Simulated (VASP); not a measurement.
# Si (C2/c) in VASP: notebook

Si is run at these levels: PBE; tasks: single point.

Program: VASP 6.6.1. These are calculated values, not measurements. Logs are shortened: lines on timing, memory, paths and dates and some standing lists are left out, and cuts for length are marked.

**1. The cell of the first run**

Symmetry: C2/c, No. 15, monoclinic system. Conventional cell: a = 3.851 Å, b = 6.671 Å, c = 6.376 Å, α = 90.00°, β = 93.43°, γ = 90.00°. Si (site symmetry 1) has 4 Si at 2.35 to 2.38 Å within 3.1 Å.

**2. Single point, PBE (shear of c along a, cell held: +6.0 %, then relaxed in part)**

File INCAR:

```
SYSTEM = Si
PREC     = Accurate       ! precision mode
ENCUT    = 520            ! plane-wave cutoff, eV
EDIFF    = 1E-6           ! SCF threshold, eV
ISMEAR   = 0              ! smearing method
SIGMA    = 0.02           ! smearing width, eV
LREAL    = .False.        ! projectors in reciprocal space
LASPH    = .True.         ! aspherical terms in the spheres
NELM     = 100            ! most SCF steps
ALGO     = Normal         ! electronic algorithm
ISIF     = 2              ! what is computed and relaxed
LWAVE    = .False.        ! write WAVECAR
LCHARG   = .False.        ! write CHGCAR
GGA      = PE             ! functional
NBANDS   = 16             ! bands
```

File KPOINTS:

```
regular mesh
0
Gamma
  12 12 6
  0 0 0
```

File POSCAR:

```
Si
1.0
    3.8512806327      0.0000000000      0.0000000000
   -1.9256403163      3.3353068650      0.0000000000
    0.3819013635      0.0000000000      6.3650227251
Si
4
Direct
    0.3296769006      0.6669208281      0.0631806296
    0.6627560724      0.3330791719      0.5631806296
    0.3372439276      0.6669208281      0.4368193704
    0.6703230994      0.3330791719      0.9368193704
```

Potentials or basis: VASP PAW PBE potentials, release 64 (Si).

The run is started by

```console
$ cat potpaw_PBE.64/Si/POTCAR > POTCAR
$ mpirun -np 1 vasp_std > vasp.out
```

OUTCAR:

```text
SYSTEM = Si
   PREC = Accurate
   ENCUT = 520
   EDIFF = 1E-6
   ISMEAR = 0
   LREAL = .False.
   LASPH = .True.
   NELM = 100
   ISIF = 2
   GGA = PE

 ion  position               nearest neighbor table
   1  0.330  0.667  0.063-   4 2.35   4 2.36   4 2.38   3 2.38
   2  0.663  0.333  0.563-   3 2.35   3 2.36   3 2.38   4 2.38
   3  0.337  0.667  0.437-   2 2.35   2 2.36   2 2.38   1 2.38
   4  0.670  0.333  0.937-   1 2.35   1 2.36   1 2.38   2 2.38

  LATTYP: Found a base centered monoclinic cell.
 ALAT       =     3.8512806327
 B/A-ratio  =     1.7320508076
 C/A-ratio  =     1.6556751069
 COS(beta)  =    -0.0598922907

  Lattice vectors:

 A1 = (  -1.9256403163,   3.3353068650,   0.0000000000)
 A2 = (  -1.9256403164,  -3.3353068650,   0.0000000000)
 A3 = (   0.3819013635,   0.0000000000,   6.3650227251)

Analysis of symmetry for initial positions (statically):
=====================================================================
 Subroutine PRICEL returns:
 Original cell was already a primitive cell.

 Routine SETGRP: Setting up the symmetry group for a
 base centered monoclinic supercell.

 Subroutine GETGRP returns: Found  4 space group operations
 (whereof  2 operations were pure point group operations)
 out of a pool of  4 trial point group operations.

The static configuration has the point symmetry S_2 .
 The point group associated with its full space group is C_2h.

Analysis of symmetry for dynamics (positions and initial velocities):
=====================================================================
 Subroutine PRICEL returns:
 Original cell was already a primitive cell.

 Routine SETGRP: Setting up the symmetry group for a
 base centered monoclinic supercell.

 Subroutine GETGRP returns: Found  4 space group operations
 (whereof  2 operations were pure point group operations)
 out of a pool of  4 trial point group operations.

The dynamic configuration has the point symmetry S_2 .
 The point group associated with its full space group is C_2h.

 Subroutine INISYM returns: Found  4 space group operations
 (whereof  2 operations are pure point group operations),
 and found     1 'primitive' translations

----------------------------------------------------------------------------------------

                                     Primitive cell

  volume of cell :      81.7600

  direct lattice vectors                    reciprocal lattice vectors
     3.851280633  0.000000000  0.000000000     0.259653891  0.149911244 -0.015579233
    -1.925640316  3.335306865  0.000000000     0.000000000  0.299822487  0.000000000
     0.381901363  0.000000000  6.365022725     0.000000000  0.000000000  0.157108630

  length of vectors
     3.851280633  3.851280633  6.376469473     0.300226975  0.299822487  0.157108630

  position of ions in fractional coordinates (direct lattice)
     0.329676901  0.666920828  0.063180630
     0.662756072  0.333079172  0.563180630
     0.337243928  0.666920828  0.436819370
     0.670323099  0.333079172  0.936819370

  ion indices of the primitive-cell ions
   primitive index   ion index
                 1           1
                 2           2
                 3           3
                 4           4

----------------------------------------------------------------------------------------

 KPOINTS: regular mesh

Automatic generation of k-mesh.
 Grid dimensions read from file:
 generate k-points for:   12   12    6

 Generating k-lattice:

  Cartesian coordinates                     Fractional coordinates (reciprocal lattice)
     0.021637824  0.012492604 -0.001298269     0.083333333  0.000000000 -0.000000000
     0.000000000  0.024985207  0.000000000     0.000000000  0.083333333  0.000000000
     0.000000000  0.000000000  0.026184772     0.000000000  0.000000000  0.166666667

  Length of vectors
     0.025018915  0.024985207  0.026184772

  Shift w.r.t. Gamma in fractional coordinates (k-lattice)
     0.000000000  0.000000000  0.000000000

 Subroutine IBZKPT returns following result:
 ===========================================

 Found    242 irreducible k-points:

 Following reciprocal coordinates:
            Coordinates               Weight
  0.000000  0.000000  0.000000      1.000000
  0.083333  0.000000 -0.000000      4.000000
  0.166667  0.000000 -0.000000      4.000000
  0.250000  0.000000 -0.000000      4.000000
  0.333333  0.000000 -0.000000      4.000000
  0.416667  0.000000 -0.000000      4.000000
[... 16 lines left out ...]
  0.333333  0.166667 -0.000000      4.000000
  0.416667  0.166667 -0.000000      4.000000
 [... further k-points ...]
   k-points           NKPTS =    242   k-points in BZ     NKDIM =    242   number of bands    NBANDS=     16
   number of dos      NEDOS =    301   number of ions     NIONS =      4
   total plane-waves  NPLWV =  43200
   dimension x,y,z NGX =    30 NGY =   30 NGZ =   48
   dimension x,y,z NGXF=    60 NGYF=   60 NGZF=   96
   ions per type =               4
   NGX,Y,Z   is equivalent  to a cutoff of  12.95, 12.95, 12.51 a.u.
   NGXF,Y,Z  is equivalent  to a cutoff of  25.90, 25.90, 25.03 a.u.
 SYSTEM =  Si
   PREC   = accura    normal or accurate (medium, high low for compatibility)
   ISTART =      0    job   : 0-new  1-cont  2-samecut
   ICHARG =      2    charge: 1-file 2-atom 10-const
   ISPIN  =      1    spin polarized calculation?
   LNONCOLLINEAR =      F non collinear calculations
   LSORBIT =      F    spin-orbit coupling
   LASPH  =      T    aspherical Exc in radial PAW
   ENCUT  =  520.0 eV  38.22 Ry    6.18 a.u.   7.16  7.16 11.86*2*pi/ulx,y,z
   NELM   =    100;   NELMIN=  2; NELMDL= -5     # of ELM steps
   EDIFF  = 0.1E-05   stopping-criterion for ELM
   LREAL  =      F    real-space projection
   EDIFFG = 0.1E-04   stopping-criterion for IOM
   NSW    =      0    number of steps for IOM
   IBRION =     -1    ionic relax: 0-MD 1-quasi-New 2-CG
   NFREE  =      0    steps in history (QN), initial steepest desc. (CG)
   ISIF   =      2    stress and relaxation
   ISYM   =      2    0-nonsym 1-usesym 2-fastsym
   POTIM  = 0.5000    time-step for ionic-motion
   TEBEG  =    0.0;   TEEND  =   0.0 temperature during run
   PSTRESS=    0.0 pullay stress
   NELECT =      16.0000    total number of electrons
   NUPDOWN=      -1.0000    fix difference up-down
   EMIN   =  10.00;   EMAX   =-10.00  energy-range for DOS
   EFERMI =   0.00;   METHOD = LEGACY
   ISMEAR =     0;   SIGMA  =   0.02  broadening in eV -4-tet -1-fermi 0-gaus
   EFERMI_NEDOS =   21; number of points for ismear=-14 and -15
   IALGO  =     38    algorithm
   IMIX   =      4    mixing-type and parameters
     AMIX     =   0.40;   BMIX     =  1.00
     AMIX_MAG =   1.60;   BMIX_MAG =  1.00
  volume/ion in A,a.u.               =      20.44       137.94
  Fermi-wavevector in a.u.,A,eV,Ry     =   0.950461  1.796112 12.291190  0.903377
  Thomas-Fermi vector in A             =   2.078840
   LORBIT       =      0    0 simple, 1 ext, 2 COOP (PROOUT), +10 PAW based schemes
   GGA     = PE    functional components
   LHFCALC =     F    Hartree Fock is set to
   AEXX    =    0.0000 exact exchange contribution
   IVDW    =     0    specifies the selected vdW correction
   LEPSILON=     F    determine dielectric tensor
   LRPA    =     F    only Hartree local field effects (RPA)
 non-spin polarized calculation
 Gauss-broadening in eV      SIGMA  =   0.02
  energy-cutoff  :      520.00
  volume of cell :       81.76
 maximum number of plane-waves:      2219
 NGX is ok and might be reduce to    30
   NGX = 15   NGY = 15   NGZ = 23

 number of electron      16.0000001 magnetization

 Free energy of the ion-electron system (eV)
  ---------------------------------------------------
  ext. energy  EPLUGINS =         0.00000000
  ---------------------------------------------------
  free energy    TOTEN  =       -21.61032020 eV

  energy without entropy =      -21.61032020  energy(sigma->0) =      -21.61032020

 E-fermi :   6.0830     XC(G=0):  -9.3275

 val. band max:        5.9982487833   @ k =   0.0000   0.0000   0.0000
 cond. band min:       6.3221327622   @ k =   0.5000   0.0000  -0.0000
 fundamental gap:      0.3238839789
 Fermi energy:         6.0829719563

 k-point     1 :       0.0000    0.0000    0.0000
  band No.  band energies     occupation
      1      -6.2086      2.00000
      2      -3.9633      2.00000
      3      -1.2600      2.00000
      4       4.3782      2.00000
      5       4.3963      2.00000
      6       5.4065      2.00000
[... 8 lines left out ...]
     15      10.0035      0.00000
     16      11.8566      0.00000

 k-point     2 :       0.0833    0.0000   -0.0000
  band No.  band energies     occupation
      1      -6.1286      2.00000
      2      -3.8826      2.00000
      3      -1.2175      2.00000
      4       3.7087      2.00000
      5       4.2163      2.00000
      6       5.0655      2.00000
[... 8 lines left out ...]
     15      10.2938      0.00000
     16      11.4580      0.00000

 k-point     3 :       0.1667    0.0000   -0.0000
  band No.  band energies     occupation
      1      -5.8906      2.00000
      2      -3.6420      2.00000
      3      -1.1180      2.00000
      4       2.5394      2.00000
      5       3.8429      2.00000
      6       3.9473      2.00000
[... 8 lines left out ...]
     15      11.0917      0.00000
     16      11.4879      0.00000

 k-point     4 :       0.2500    0.0000   -0.0000
  band No.  band energies     occupation
      1      -5.5023      2.00000
      2      -3.2483      2.00000
      3      -1.0883      2.00000
      4       1.5286      2.00000
      5       2.6692      2.00000
      6       3.4557      2.00000
[... 8 lines left out ...]
     15      11.9409      0.00000
     16      12.2198      0.00000
[... 324 lines left out ...]
 k-point    22 :       0.2500    0.1667   -0.0000
  band No.  band energies     occupation
      1      -4.7623      2.00000
      2      -2.4820      2.00000
      3      -1.5183      2.00000
      4       1.2215      2.00000
      5       1.3499      2.00000
      6       2.0258      2.00000
[... 8 lines left out ...]
     15      11.8304      0.00000
     16      12.4295      0.00000

 k-point    23 :       0.3333    0.1667   -0.0000
  band No.  band energies     occupation
      1      -4.1777      2.00000
      2      -2.1575      2.00000
      3      -1.8528      2.00000
      4       0.3787      2.00000
      5       1.2841      2.00000
      6       1.9005      2.00000
[... 8 lines left out ...]
     15      12.1704      0.00000
     16      12.5123      0.00000

 k-point    24 :       0.4167    0.1667   -0.0000
  band No.  band energies     occupation
      1      -3.8087      2.00000
      2      -2.5545      2.00000
      3      -1.4702      2.00000
      4      -0.1213      2.00000
      5       1.2631      2.00000
      6       2.0524      2.00000
[... 8 lines left out ...]
     15      12.3014      0.00000
     16      13.4149      0.00000

 [... further k-points ...]

------------------------ aborting loop because EDIFF is reached ----------------------------------------

  FORCE on cell =-STRESS in cart. coord.  units (eV):
  Direction    XX          YY          ZZ          XY          YZ          ZX
  --------------------------------------------------------------------------------------
  -------------------------------------------------------------------------------------
  Total       -0.1620386     -0.0146229     -0.0690186     -0.0000000      0.0000000     -1.4893600
  in kB       -3.1753254     -0.2865514     -1.3524954     -0.0000000      0.0000000    -29.1856489
  external PRESSURE =      -1.6047908 kB  Pullay stress =       0.0000000 kB

 VOLUME and BASIS-vectors are now :
 -----------------------------------------------------------------------------
  energy-cutoff  :      520.00
  volume of cell :       81.76
      direct lattice vectors                 reciprocal lattice vectors
     3.851280633  0.000000000  0.000000000     0.259653891  0.149911244 -0.015579233
    -1.925640316  3.335306865  0.000000000     0.000000000  0.299822487  0.000000000
     0.381901363  0.000000000  6.365022725     0.000000000  0.000000000  0.157108630

 POSITION                                       TOTAL-FORCE (eV/Angst)
 -----------------------------------------------------------------------------------
      0.00956      2.22439      0.40215         0.001341      0.000119     -0.000751
      2.12615      1.11092      3.58466         0.001341     -0.000119     -0.000751
      0.18139      2.22439      2.78037        -0.001341      0.000119      0.000751
      2.29798      1.11092      5.96288        -0.001341     -0.000119      0.000751
 -----------------------------------------------------------------------------------
    total drift:                               -0.000000      0.000000      0.000000

  FREE ENERGIE OF THE ION-ELECTRON SYSTEM (eV)
  ---------------------------------------------------
  free  energy   TOTEN  =       -21.6103202017 eV

  energy  without entropy=      -21.6103202017  energy(sigma->0) =      -21.61032020
```

Wall time 3.2 min (1 thread of Intel Xeon Platinum 8488C (Sapphire Rapids), shared host); peak memory 0.35 GiB.

Results:

```yaml
Free_energy: -21.6103 eV
Pressure: -0.2 GPa
Band_gap_on_the_k_mesh: 0.32 eV, indirect (least direct gap 0.88 eV)
```

Caveat: the cell differs from its parent crystal (shear of c along a, cell held: +6.0 %, then relaxed in part).

[end of part 1 of 2]
